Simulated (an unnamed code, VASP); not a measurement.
# CuF2: VASP beside the unnamed code

Wanted: the spread between two codes on one cell, functional and k mesh. The two relaxations start from unlike cells of this crystal (the structure described is the unnamed code's start), so only their ends are compared.

Method: plane waves, with VASP 6.6.1 beside it; BLYP, in the unnamed code.

**1. The structure**

The structure is monoclinic, space group P2_1/c (No. 14). The conventional cell has a = 3.320 Å, b = 4.540 Å, c = 5.343 Å, α = 90.00°, β = 121.44°, γ = 90.00°. Cu has 6 F at 1.91 to 2.31 Å nearest. F has 3 Cu at 1.91 to 2.31 Å nearest. Farther neighbours and most contacts between anions are not listed.

**2. The unnamed code: relaxation of cell and atoms, BLYP**

The unnamed code runs on its default PAW (the set named soft_2) files.

The relaxed volume is the usual yardstick between codes: in a stiff, nearly cubic crystal its relative difference is about their pressure difference at one cell divided by the bulk modulus.

Input file input.yaml:

```yaml
crystal:
  lattice:
    - [3.32, 0.0, 0.0]
    - [0.0, 4.54, 0.0]
    - [-2.7868682953, 0.0, 4.5589330534]
  atoms:
    - { symbol: Cu, position: [0.0, 0.0, 0.0], spin: 1.0 }
    - { symbol: Cu, position: [0.0, 0.5, 0.5], spin: -1.0 }
    - { symbol: F, position: [0.256, 0.3, 0.3] }
    - { symbol: F, position: [0.744, 0.8, 0.2] }
    - { symbol: F, position: [0.744, 0.7, 0.7] }
    - { symbol: F, position: [0.256, 0.2, 0.8] }
kpoints:
  mp_grid: { grid: [10, 6, 6] }
hamiltonian:
  xc: blyp
scf:
  occupations: { method: gaussian, width: 0.01 }
output:
  forces: true
  stress: true
  eigenvalues: true
  populations: true
basis:
  ecutwfc: 420.0
magnetization:
  spin_polarized: true
relax:
  adjacent_minimum: "off"
  f_tol: 0.005
  max_steps: 60
  cell: { stress_tol: 0.03 }
```

Run with:

```bash
$ dft run input.yaml --threads 4 --pin off --max-ram 16384MiB --backend cpu --events-out ev --progress --plain --runs-dir out
```

Numbers of over 12 decimals in the logs are rounded to 6 here.

The program printed:

```text
Engine: dft, x86_64-unknown-linux-gnu
Pseudopotentials: kind: paw
Pseudopotential: Cu, paw, valence charge 19, recommended cutoff 420 eV (normal), Cu.paw
Pseudopotential: F, paw, valence charge 7, recommended cutoff 420 eV (normal), F.paw
Functional definition: BLYP
  parameter beta = 0.0042
  parameter a = 0.04918
  parameter b = 0.132
  parameter c = 0.2533
  parameter d = 0.349
  exchange = b88_x(beta = beta)
  correlation = lyp_c(a = a, b = b, c = c, d = d)
Crystal: 6 atoms, lattice volume = 68.716 Å³
Basis set: ecut = 420 eV, 1353 PW (Γ), exchange–correlation on 48×64×72 points (8 copies of the dense FFT grid, shifted against one another)
Bands: 41, of which v1, the nominal top of the filled ones, is band 33 counted from 1 (32 counted from 0)
Symmetry: 2 space group operations
Space group: P-1 (ITA 2), of the structure as read, at distance tolerance 4.1e-5 Å
Magnetic group: BNS 14.79 (UNI 86), of the structure as read, at distance tolerance 4.1e-5 Å
k-points: 184 of 360
Non-local potential: Cu, projectors of the file, l = 0: 3, l = 1: 2, l = 2: 3, l = 3: 1
Non-local potential: F, projectors of the file, l = 0: 2, l = 1: 2, l = 2: 1
PAW form: soft (Blöchl's): semilocal exchange-correlation on the pseudo side does not see the compensation charge
PAW frozen core: Cu, regenerated for the run's functional, and the local potential with it (the file was generated under x = pbe(κ = 0.804, μ = 0.219515), c = pbe(β = 0.066725))
PAW frozen core: F, regenerated for the run's functional, and the local potential with it (the file was generated under x = pbe(κ = 0.804, μ = 0.219515), c = pbe(β = 0.066725))
PAW one-centre angular grid: Cu, 590 points (default); XC on 64 Gauss nodes
PAW one-centre angular grid: F, 110 points (default); XC on 64 Gauss nodes
Initial density: superposition of atomic densities (chi_scale 0.1, normalization cell, long waves kept (reshape's long-wave potential 0.01 eV rms))
Starting moments: Σ|m| = 2 μB on 2 of 6 sites
Starting magnetic order: altermagnet, d-wave, bulk spin-momentum locking; spin-degenerate plane through Γ normal to [0 1 0] of the run's lattice
Initial wavefunctions: pseudopotential atomic-orbital guess
Functional: x = b88, c = lyp
SCF iter   1: F=—  HF=-16516.575149 eV  |F-HF|=—  |Δ(HF+E_count)|=         —  Δρ=1.49e-1 (↑1.49e-1 ↓1.49e-1)  dr2=3.32e1  dr2_m=3.81e0  M=0.000 μB ∫|m|=0.314 μB  β_m=0.30  ethr=3.10e-3  ⟨swp⟩=5.9  Hψ=57916  notcnv=0
preconditioner: auto → Kerker (q_TF=auto, 2.710 Å⁻¹)  [metal: Δε(μ)=0.004 eV  Ē_g=16.504 eV  σ=0.010 eV  W_gap=0.22  n_scr=22 (ndim 8)  ℏωp=31.7 eV  f_vac=0.126  D(μ)=6.68/eV (n_scr^D=82)]
spin=Collinear: Kerker preconditioning applied to the charge; magnetization (m = ρ↑ − ρ↓) channel mixes plain (no charge-response kernel on spin).
SCF iter   2: F=—  HF=-16510.029296 eV  |F-HF|=—  |Δ(HF+E_count)|=    6.55e0  Δρ=4.50e-2 (↑4.50e-2 ↓4.50e-2)  dr2=1.88e0  dr2_m=6.52e-1  M=-0.000 μB ∫|m|=0.873 μB  β_m=0.30  ethr=3.10e-3  ⟨swp⟩=3.2  Hψ=34088  notcnv=0  defer=1022
preconditioner: auto → Resta (q_TF=auto, 2.710 Å⁻¹)  ε∞=5.0  [insulator: Δε(μ)=0.014 eV  Ē_g=15.885 eV  σ=0.010 eV  W_gap=0.66  n_scr=22 (ndim 8)  ℏωp=31.7 eV  f_vac=0.125  D(μ)=1.86/eV (n_scr^D=10)  ε∞_Penn≈5.0]
spin=Collinear: Resta preconditioning applied to the charge; magnetization (m = ρ↑ − ρ↓) channel mixes plain (no charge-response kernel on spin).
SCF iter   3: F=—  HF=-16509.626537 eV  |F-HF|=—  |Δ(HF+E_count)|=   4.03e-1  Δρ=2.63e-2 (↑2.63e-2 ↓2.63e-2)  dr2=6.26e-1  dr2_m=1.88e-1  M=-0.000 μB ∫|m|=1.040 μB  β_m=0.30  ethr=2.85e-3  ⟨swp⟩=2.1  Hψ=23172  notcnv=0  defer=1008
SCF iter   4: F=—  HF=-16509.947647 eV  |F-HF|=—  |Δ(HF+E_count)|=   3.21e-1  Δρ=1.68e-2 (↑1.68e-2 ↓1.68e-2)  dr2=2.62e-1  dr2_m=6.56e-2  M=-0.000 μB ∫|m|=1.277 μB  β_m=1.00  ethr=9.48e-4  ⟨swp⟩=3.0  Hψ=30534  notcnv=0  defer=1008
SCF iter   5: F=—  HF=-16510.004873 eV  |F-HF|=—  |Δ(HF+E_count)|=   5.72e-2  Δρ=1.25e-2 (↑1.25e-2 ↓1.25e-2)  dr2=1.74e-1  dr2_m=2.60e-2  M=0.000 μB ∫|m|=1.451 μB  β_m=1.00  ethr=3.97e-4  ⟨swp⟩=2.0  Hψ=19950  notcnv=0  defer=1018
SCF iter   6: F=—  HF=-16510.027573 eV  |F-HF|=—  |Δ(HF+E_count)|=   2.27e-2  Δρ=5.13e-3 (↑5.13e-3 ↓5.06e-3)  dr2=3.71e-2  dr2_m=2.18e-3  M=-0.000 μB ∫|m|=1.504 μB  β_m=1.00  ethr=2.64e-4  ⟨swp⟩=2.0  Hψ=15994  notcnv=0  defer=1018
SCF iter   7: F=—  HF=-16510.043626 eV  |F-HF|=—  |Δ(HF+E_count)|=   1.61e-2  Δρ=1.42e-3 (↑1.17e-3 ↓1.42e-3)  dr2=1.70e-3  dr2_m=4.95e-4  M=0.000 μB ∫|m|=1.529 μB  β_m=0.30  ethr=5.61e-5  ⟨swp⟩=2.8  Hψ=22407  notcnv=0  defer=1018
Mixer restart at iter 7: flushing history
spin-set hold released at iteration 7 (site moments contracting): the magnetisation degrees of freedom join the quasi-Newton model from the next iteration; the mixer history was flushed
[...]
SCF iter   3: F=—  HF=-16510.297452 eV  |F-HF|=—  |Δ(HF+E_count)|=   2.65e-6  Δρ=5.55e-5 (↑3.18e-5 ↓5.55e-5)  dr2=3.75e-6  dr2_m=1.83e-7  M=0.000 μB ∫|m|=1.631 μB  β_m=0.47  ethr=7.99e-9  ⟨swp⟩=2.2  Hψ=25436  notcnv=0
[...]
preconditioner: auto → Resta (q_TF=auto, 2.654 Å⁻¹)  ε∞=5.0  [insulator: Δε(μ)=0.609 eV  Ē_g=14.786 eV  σ=0.010 eV  W_gap=1.00  n_scr=22 (ndim 8)  ℏωp=29.8 eV  f_vac=0.224  D(μ)=0.00/eV (n_scr^D=0)  ε∞_Penn≈5.0]
spin=Collinear: Resta preconditioning applied to the charge; magnetization (m = ρ↑ − ρ↓) channel mixes plain (no charge-response kernel on spin).
SCF iter   2: F=—  HF=-16510.297839 eV  |F-HF|=—  |Δ(HF+E_count)|=   3.66e-5  Δρ=1.93e-5 (↑1.93e-5 ↓1.93e-5)  dr2=4.05e-8  dr2_m=9.53e-9  M=0.000 μB ∫|m|=1.631 μB  β_m=0.60  ethr=1.32e-10  ⟨swp⟩=2.0  Hψ=27156  notcnv=0
SCF iter   3: F=—  HF=-16510.297875 eV  |F-HF|=—  |Δ(HF+E_count)|=   3.59e-5  Δρ=2.80e-6 (↑2.56e-6 ↓2.80e-6)  dr2=4.21e-9  dr2_m=2.49e-10  M=0.000 μB ∫|m|=1.631 μB  β_m=0.55  ethr=6.14e-11  ⟨swp⟩=2.0  Hψ=24288  notcnv=0
SCF iter   4: F=—  HF=-16510.297876 eV  |F-HF|=—  |Δ(HF+E_count)|=   4.37e-7  Δρ=8.78e-7 (↑5.92e-7 ↓8.78e-7)  dr2=9.43e-10  dr2_m=2.80e-11  M=0.000 μB ∫|m|=1.631 μB  β_m=0.45  ethr=6.38e-12  ⟨swp⟩=2.2  Hψ=24645  notcnv=0
SCF iter   5: F=—  HF=-16510.297874 eV  |F-HF|=—  |Δ(HF+E_count)|=   2.11e-6  Δρ=2.99e-7 (↑2.99e-7 ↓2.92e-7)  dr2=1.60e-10  dr2_m=5.15e-12  M=0.000 μB ∫|m|=1.631 μB  β_m=0.52  ethr=1.43e-12  ⟨swp⟩=2.0  Hψ=25512  notcnv=0
SCF iter   6: F=—  HF=-16510.297874 eV  |F-HF|=—  |Δ(HF+E_count)|=  1.71e-10  Δρ=2.49e-7 (↑2.49e-7 ↓1.92e-7)  dr2=9.65e-11  dr2_m=3.43e-12  M=0.000 μB ∫|m|=1.631 μB  β_m=0.59  ethr=1.00e-12  ⟨swp⟩=1.4  Hψ=15367  notcnv=0
SCF iter   7: F=-16510.297874 eV  HF=-16510.297874 eV  |F-HF|=7.64e-11  |Δ(HF+E_count)|=  3.46e-10  Δρ=6.88e-8 (↑6.88e-8 ↓6.75e-8)  dr2=1.03e-11  dr2_m=2.24e-13  M=0.000 μB ∫|m|=1.631 μB  ethr=1.00e-12  ⟨swp⟩=4.0  Hψ=63035  notcnv=0
SCF 22 converged in 7 iterations: F = -16510.297874 eV  dr2 = 1.03e-11
relax step  22: F+E_penalty+E_count = -16510.29787367 eV  Δ(F+E_penalty+E_count) = -4.222e-4 eV  max|allowed force component| = 3.886e-4 eV/Å  Δτ_max = 0.0000 Å  P = +0.002 GPa  Ω = 77.868 Å³  stress off target by 2.09e-2 GPa  SCF on the basis re-selected at this cell (its energy is not comparable with the rows above)  (7 SCF iters)
basis re-selected at this cell: Δ(F+E_penalty+E_count) = -4.222e-4 eV, ΔP = +0.002 GPa vs the last step (what re-selecting the basis moved, of the pressure what is left beyond the Pulay correction that the steps carried, after the strain that the cell walked since its last selection, with what the two solves' SCF thresholds leave and, on support functions, any second-order correction that the steps lacked; it is no m [...]
SCF converged after 7 iterations
Magnetization: 0.0000 μB (33.0000 up, 33.0000 down)
Absolute magnetization: 1.6156 μB (∫|ρ↑−ρ↓|, with the PAW one-centre terms)
Spin contamination: 0.8187 ħ² per cell (⟨S²⟩ above its minimum at these occupations)
Per-site moments (μB) at R_I (Å): [(0.621712, 0.797885), (-0.621721, 0.797910), (0.000676475, 0.797910), (-0.00067507, 0.797885), (0.000676475, 0.797910), (-0.00067507, 0.797885)]
Free energy (F): -16510.297874 eV
Harris-Foulkes:  -16510.297874 eV  (|F-HF|=7.64e-11)
Internal energy: -16510.297874 eV  (E = F + TS)
E sigma→0 (E₀):  -16510.297874 eV
Fermi energy:    4.759664 eV
--- Per-component energies (eV) ---
  E_band       = -1271.705785
  E_kinetic    = 1409.330107
  E_local      = -13245.168616  (includes V_loc(G=0)·N_el)
  E_nonlocal   = 1066.071900
  E_hartree    = 5639.523374
  E_xc         = -487.075220
  E_vxc        = -623.629093  (∫ρ·V_xc dr)
  E_paw        = -4158.258058  (= ΣΔE_a)
  E_vpaw       = -1157.365851  (= ΣTr[D̂ρ^β])
  E_aug_tail   = 0.008911  (compensation charges beyond the density's cutoff)
  E_ewald      = -6734.742748
  E_core_change = 0.012476  (= ΣΔE_core)
  E_smearing   = -0.000000  (= −TS)
  E_closure    = 0.000000  (closes the sum)
  Σ components = -16510.297874   (vs F -16510.297874, Δ=0.00e0)
--- Forces (eV/Å), atoms counted from 1 ---
  atom   1  Cu     0.00000000     0.00000000     0.00000000
  atom   2  Cu     0.00000000     0.00000000     0.00000000
  atom   3  F     -0.00014702     0.00033154     0.00037355
  atom   4  F     -0.00017894    -0.00038855     0.00036435
  atom   5  F      0.00014702    -0.00033154    -0.00037355
  atom   6  F      0.00017894     0.00038855    -0.00036435
  max |Σ_I F_I| component: 2.71e-20 eV/Å
--- Stress (GPa, compression-positive) ---
        0.009238       0.001029       0.012176
        0.001029      -0.012117       0.000897
        0.012178       0.000897       0.008170
  P = ⅓ Tr σ = 0.0018 GPa (0.018 kbar)
--- Band table (eV; the first three rows and the last of 368) ---
  k-point 0 ↑: bands = [... 29 lower, 3.5696, 3.7121, 4.0809, 4.3592, 5.7130, 7.9070, 13.0938, 13.3260, ... 4 higher]
  k-point 1 ↑: bands = [... 29 lower, 3.5714, 3.6843, 4.0350, 4.3249, 5.6274, 8.2496, 12.6332, 13.2292, ... 4 higher]
  k-point 2 ↑: bands = [... 29 lower, 3.5721, 3.6816, 3.9286, 4.2273, 5.4324, 9.1299, 11.5088, 13.5709, ... 4 higher]
  k-point 183 ↓: bands = [... 29 lower, 3.5142, 3.6067, 3.7474, 4.4549, 5.4101, 12.6144, 12.7074, 13.3288, ... 4 higher]
--- Relaxed structure (17 steps of the walk, 17 accepted, 5 SCFs on fresh bases) ---
  F+E_penalty+E_count = -16510.29787367 eV   max|allowed force component| = 3.886e-4 eV/Å   (the final SCF, on the basis selected at the relaxed cell)
  cell:  # Å, volume = 77.8681 Å³
    - [3.542649, 6.506730024061404e-6, 0.130112]
    - [8.897757322059872e-6, 4.666037, 5.765619566527646e-6]
    - [-2.795098, 3.277964394384513e-7, 4.608018]
  atoms:
    - { symbol: Cu, position: [0, 0, 0.0] }
    - { symbol: Cu, position: [5.551115123125783e-17, 0.500000, 0.500000] }
    - { symbol: F, position: [0.226319, 0.294518, 0.289181] }
    - { symbol: F, position: [0.773678, 0.794529, 0.210809] }
    - { symbol: F, position: [0.773681, 0.705482, 0.710819] }
    - { symbol: F, position: [0.226322, 0.205471, 0.789191] }
--- Löwdin populations: 6 sites ---
  site symbol       q [e]    m [muB]
     0     Cu     17.6852     0.5858
     1     Cu     17.6852    -0.5858
     2      F      7.5920     0.0002
     3      F      7.5920    -0.0002
     4      F      7.5920     0.0002
     5      F      7.5920    -0.0002
  spilling = 0.003961 (of n_electrons = 66.000000)
```

Run time: 3.2 min. Hardware: 4 threads of Intel Xeon Platinum 8559C (Emerald Rapids), shared host; peak memory 1.1 GiB.

(Part 1 of 2 ends here.)

[Lines on the potential files, build, host, timing and source positions are cut from VASP's logs without a mark.]

[Logs are printed without paths, hosts, clocks, repeated set-up lines and the standing remarks that a program may print on its own settings, such as how far it seeks lower states.]

[Hosts, paths, dates, database ids (printed as entryN), source tags and the programs' standing remarks are cut or masked in the printed files.]

[VASP runs that did not converge can be left out without a line of their own.]
